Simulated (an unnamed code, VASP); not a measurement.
# Two plane-wave programs on GeCN2

```xyz
4
Lattice="1.7938 1.0356 4.9220 -1.7938 1.0356 4.9220 0.0000 -2.0713 4.9220" Properties=species:S:1:pos:R:3 pbc="T T T"
Ge    0.0000    0.0000    0.0000
C     0.0000    0.0000    7.3829
N     0.0000    0.2000    5.9440
N     0.0000    0.0000    8.6219
```

Alike in both runs: task single point; functional PBE; dispersion D3(BJ); k mesh 9 × 9 × 9; occupations gaussian, width 0.05 eV; no spin polarisation.

```csv
,VASP,unnamed code
version,VASP 6.6.1,unnamed code
potentials or method,"VASP PAW PBE potentials, release 64 (Ge_d, C, N)","scalar-relativistic, plane waves, PAW"
plane-wave cutoff (eV),520,420
valence electrons in the cell,28,28
```

|  | VASP | unnamed code | unnamed code less VASP |
| --- | --- | --- | --- |
| gap on the k mesh at the Fermi level (eV) | 0.81 | 0.81 | +0.003 |
| least direct gap on the mesh (eV) | 1.67 | 1.68 | +0.003 |
| pressure (GPa) | -9.8 | -9.9 | -0.15 |
| largest component of the traceless stress (GPa) | 20.53 | 20.98 | +0.453 |
| rms of the force components (eV/Å) | 2.407 | 2.411 | +0.0032 |

Atom by atom the forces differ by 0.057 eV/Å (rms over components). With one functional, cell and mesh, what is left measures potentials, basis and numerics. The unnamed code warned: «dispersion_switch_in_reach».

Caveats: the standard files for N, O and F lose accuracy on very short bonds; an odd mesh through Γ misses points on the zone boundary, where band edges often lie; forces of over 1 eV/Å show positions far from the minimum, so gaps and moduli don't describe the material at rest.
